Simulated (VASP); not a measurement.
# YSi2Rh2 (I4/mmm) in VASP: single point with r2SCAN

Aim: the single point of YSi2Rh2 with r2SCAN.

Everything below comes from runs of VASP 6.6.1. Logs are shortened: lines on timing, memory, paths and dates and some standing lists are left out, and cuts for length are marked.

### Step 1. The cell of the first run

The structure is tetragonal, space group I4/mmm (No. 139). The conventional cell has a = 3.988 Å, b = 3.988 Å, c = 9.813 Å, α = 90.00°, β = 90.00°, γ = 90.00°. Within 3.2 Å of Rh (site symmetry -4m2) lie 4 Si at 2.34 Å and 4 Rh at 2.82 Å and 4 Y at 3.16 Å. Y (site symmetry 4/mmm) has 10 Si at 3.07 to 3.68 Å and 8 Rh at 3.16 Å and 4 Y at 3.99 Å within 4.0 Å. Si (site symmetry 4mm) has 4 Rh at 2.34 Å and 1 Si at 2.45 Å and 4 Y at 3.07 Å within 3.1 Å.

### Step 2. Single point, r2SCAN

The input, POSCAR:

```
YSi2Rh2
1.0
    0.0000000000      3.9876440000      0.0000000000
    3.9876440000      0.0000000000      0.0000000000
    1.9938220000      1.9938220000     -4.9064970000
Rh Y Si
2 1 2
Direct
    0.7500000000      0.2500000000      0.5000000000
    0.2500000000      0.7500000000      0.5000000000
    0.0000000000      0.0000000000      0.0000000000
    0.3750000000      0.3750000000      0.2500000000
    0.6250000000      0.6250000000      0.7500000000
```

The input, INCAR.step1:

```
ALGO = Normal
EDIFF = 1E-4
ENCUT = 520
GGA = PE
ISMEAR = 1
LASPH = T
LCHARG = F
LREAL = F
LWAVE = T
NBANDS = 32
NELM = 100
PREC = Accurate
SIGMA = 0.2143
```

The input, INCAR.step2:

```
ALGO = Normal
EDIFF = 1E-7
ENCUT = 520
ISIF = 2
ISMEAR = 1
ISTART = 1
LASPH = T
LCHARG = F
LMIXTAU = T
LREAL = F
LWAVE = F
METAGGA = R2SCAN
NBANDS = 32
NELM = 100
PREC = Accurate
SIGMA = 0.2143
```

The input, KPOINTS:

```
k-points
0
Gamma
  9 9 9
```

Potentials or basis: VASP PAW PBE potentials, release 64 (Rh_pv, Y_sv, Si).

On the command line:

```console
$ cat potpaw_PBE.64/Rh_pv/POTCAR potpaw_PBE.64/Y_sv/POTCAR potpaw_PBE.64/Si/POTCAR > POTCAR
$ cp INCAR.step1 INCAR
$ mpirun -np 1 vasp_std > vasp.out
$ cp INCAR.step2 INCAR
$ mpirun -np 1 vasp_std > vasp.out
```

OUTCAR:

```text
EDIFF = 1E-7
   ENCUT = 520
   ISIF = 2
   ISMEAR = 1
   ISTART = 1
   LASPH = T
   LREAL = F
   METAGGA = R2SCAN
   NELM = 100
   PREC = Accurate

 ion  position               nearest neighbor table
   1  0.750  0.250  0.500-   4 2.34   5 2.34   4 2.34   5 2.34   2 2.82   2 2.82   2 2.82   2 2.82
                             3 3.16   3 3.16   3 3.16   3 3.16
   2  0.250  0.750  0.500-   4 2.34   5 2.34   4 2.34   5 2.34   1 2.82   1 2.82   1 2.82   1 2.82
                             3 3.16   3 3.16   3 3.16   3 3.16
   3  0.000  0.000  0.000-   4 3.07   5 3.07   5 3.07   5 3.07   5 3.07   4 3.07   4 3.07   4 3.07
                             2 3.16   1 3.16   2 3.16   1 3.16   1 3.16   2 3.16   2 3.16   1 3.16
   4  0.375  0.375  0.250-   1 2.34   2 2.34   2 2.34   1 2.34   5 2.45   3 3.07   3 3.07   3 3.07
                             3 3.07   3 3.68
   5  0.625  0.625  0.750-   1 2.34   2 2.34   2 2.34   1 2.34   4 2.45   3 3.07   3 3.07   3 3.07
                             3 3.07   3 3.68

  LATTYP: Found a body centered tetragonal cell.
 ALAT       =     3.9876440000
 C/A-ratio  =     2.4608500659

  Lattice vectors:

 A1 = (  -1.9938220000,   1.9938220000,   4.9064970000)
 A2 = (   1.9938220000,  -1.9938220000,   4.9064970000)
 A3 = (   1.9938220000,   1.9938220000,  -4.9064970000)

Analysis of symmetry for initial positions (statically):
=====================================================================
 Subroutine PRICEL returns:
 Original cell was already a primitive cell.

 Routine SETGRP: Setting up the symmetry group for a
 body centered tetragonal supercell.

 Subroutine GETGRP returns: Found 16 space group operations
 (whereof 16 operations were pure point group operations)
 out of a pool of 16 trial point group operations.

The static configuration has the point symmetry D_4h.

Analysis of symmetry for dynamics (positions and initial velocities):
=====================================================================
 Subroutine PRICEL returns:
 Original cell was already a primitive cell.

 Routine SETGRP: Setting up the symmetry group for a
 body centered tetragonal supercell.

 Subroutine GETGRP returns: Found 16 space group operations
 (whereof 16 operations were pure point group operations)
 out of a pool of 16 trial point group operations.

The dynamic configuration has the point symmetry D_4h.

 Subroutine INISYM returns: Found 16 space group operations
 (whereof 16 operations are pure point group operations),
 and found     1 'primitive' translations

[... 102 lines left out ...]
   EDIFFG = 0.1E-05   stopping-criterion for IOM
   NSW    =      0    number of steps for IOM
   IBRION =     -1    ionic relax: 0-MD 1-quasi-New 2-CG
   NFREE  =      0    steps in history (QN), initial steepest desc. (CG)
   ISIF   =      2    stress and relaxation
   ISYM   =      2    0-nonsym 1-usesym 2-fastsym
   POTIM  = 0.5000    time-step for ionic-motion
   TEBEG  =    0.0;   TEEND  =   0.0 temperature during run
   PSTRESS=    0.0 pullay stress
   NELECT =      49.0000    total number of electrons
   NUPDOWN=      -1.0000    fix difference up-down
   EMIN   =  10.00;   EMAX   =-10.00  energy-range for DOS
   EFERMI =   0.00;   METHOD = LEGACY
   ISMEAR =     1;   SIGMA  =   0.21  broadening in eV -4-tet -1-fermi 0-gaus
   EFERMI_NEDOS =   21; number of points for ismear=-14 and -15
   IALGO  =     38    algorithm
   IMIX   =      4    mixing-type and parameters
     AMIX     =   0.40;   BMIX     =  1.00
     AMIX_MAG =   1.60;   BMIX_MAG =  1.00
  volume/ion in A,a.u.               =      15.60       105.30
  Fermi-wavevector in a.u.,A,eV,Ry     =   1.401970  2.649339 26.742526  1.965520
  Thomas-Fermi vector in A             =   2.524778
   LORBIT       =      0    0 simple, 1 ext, 2 COOP (PROOUT), +10 PAW based schemes
   METAGGA = R2SCAN    functional components
   LHFCALC =     F    Hartree Fock is set to
   AEXX    =    0.0000 exact exchange contribution
   IVDW    =     0    specifies the selected vdW correction
   LEPSILON=     F    determine dielectric tensor
   LRPA    =     F    only Hartree local field effects (RPA)
 non-spin polarized calculation
 Methfessel and Paxton  Order N= 1 SIGMA  =   0.21
  energy-cutoff  :      520.00
  volume of cell :       78.02
 maximum number of plane-waves:      2131
 NGX is ok and might be reduce to    30
   NGX = 15   NGY = 15   NGZ = 21

 number of electron      48.9999995 magnetization

 Free energy of the ion-electron system (eV)
  ---------------------------------------------------
  ext. energy  EPLUGINS =         0.00000000
  ---------------------------------------------------
  free energy    TOTEN  =       -91.99618704 eV

  energy without entropy =      -91.99925843  energy(sigma->0) =      -91.99721084

 E-fermi :   9.4576     XC(G=0): -12.9422

 val. band max:        9.4525958845   @ k =   0.3333   0.1111  -0.0000
 cond. band min:       9.4876404260   @ k =  -0.1111   0.0000   0.1111
 fundamental gap:      0.0350445415
 Fermi energy:         9.4576302894

 k-point     1 :       0.0000    0.0000    0.0000
  band No.  band energies     occupation
      1     -39.1529      2.00000
      2     -39.1529      2.00000
      3     -38.9027      2.00000
      4     -38.9027      2.00000
      5     -38.8951      2.00000
      6     -38.8337      2.00000
[... 829 lines left out ...]
     31      14.7490      0.00000
     32      15.0950      0.00000

 [... further k-points ...]

------------------------ aborting loop because EDIFF is reached ----------------------------------------

  FORCE on cell =-STRESS in cart. coord.  units (eV):
  Direction    XX          YY          ZZ          XY          YZ          ZX
  --------------------------------------------------------------------------------------
  -------------------------------------------------------------------------------------
  Total        4.4590489      4.4590489      4.0799748      0.0000000     -0.0000000      0.0000000
  in kB       91.5690104     91.5690104     83.7845164      0.0000000     -0.0000000      0.0000000
  external PRESSURE =      88.9741791 kB  Pullay stress =       0.0000000 kB

 VOLUME and BASIS-vectors are now :
 -----------------------------------------------------------------------------
  energy-cutoff  :      520.00
  volume of cell :       78.02
      direct lattice vectors                 reciprocal lattice vectors
     0.000000000  3.987644000  0.000000000     0.000000000  0.250774643  0.101905698
     3.987644000  0.000000000  0.000000000     0.250774643  0.000000000  0.101905698
     1.993822000  1.993822000 -4.906497000     0.000000000  0.000000000 -0.203811395

 POSITION                                       TOTAL-FORCE (eV/Angst)
 -----------------------------------------------------------------------------------
      1.99382      3.98764     -2.45325        -0.000000      0.000000      0.000000
      3.98764      1.99382     -2.45325        -0.000000     -0.000000      0.000000
      0.00000      0.00000      0.00000         0.000000      0.000000      0.000000
      1.99382      1.99382     -1.22662         0.000000      0.000000      0.887364
      3.98764      3.98764     -3.67987        -0.000000     -0.000000     -0.887364
 -----------------------------------------------------------------------------------
    total drift:                                0.000000     -0.000000     -0.000000

  FREE ENERGIE OF THE ION-ELECTRON SYSTEM (eV)
  ---------------------------------------------------
  free  energy   TOTEN  =       -91.9961870409 eV

  energy  without entropy=      -91.9992584276  energy(sigma->0) =      -91.99721084
```

OUTCAR.step1:

```text
EDIFF = 1E-4
   ENCUT = 520
   GGA = PE
   ISMEAR = 1
[... 1079 lines left out ...]
      3.98764      1.99382     -2.45325         0.000000      0.000000     -0.000000
      0.00000      0.00000      0.00000        -0.000000     -0.000000     -0.000000
      1.99382      1.99382     -1.22662         0.000000      0.000000      1.101500
      3.98764      3.98764     -3.67987        -0.000000     -0.000000     -1.101500
 -----------------------------------------------------------------------------------
    total drift:                                0.000000     -0.000000     -0.000000

  FREE ENERGIE OF THE ION-ELECTRON SYSTEM (eV)
  ---------------------------------------------------
  free  energy   TOTEN  =       -37.2578143593 eV

  energy  without entropy=      -37.2607705804  energy(sigma->0) =      -37.25879977
```

It took 19 min on 1 thread of AMD EPYC 7R43 (Zen 3), shared host; peak memory 0.3 GiB.

What came out:

```yaml
Free_energy: -91.9962 eV
Pressure: 8.9 GPa
Largest_force: 0.887 eV/Å
Band_gap_on_the_k_mesh: zero (an odd number of electrons rules out a gap without spin polarisation)
```

Forces on the atoms (eV/Å):
```
Rh   0.000  0.000  0.000
Rh   0.000  0.000  0.000
Y    0.000  0.000  0.000
Si   0.000  0.000  0.887
Si   0.000  0.000 -0.887
```

Levels at points of the mesh, in eV from the Fermi level:
```tsv
k point	band 21	band 22	band 23	band 24	band 25	band 26	band 27	band 28	band 29	band 30
(0.00, 0.00, 0.00)	-1.96	-1.64	-1.03	-1.03	-0.49	-0.02	2.44	2.44	3.09	4.34
```

Caveat: the cell stands under pressure; the PAW data sets were made with another functional, which shifts forces and pressure a little.

The gap in the log of VASP goes by the Fermi energy; the results here count the filled bands.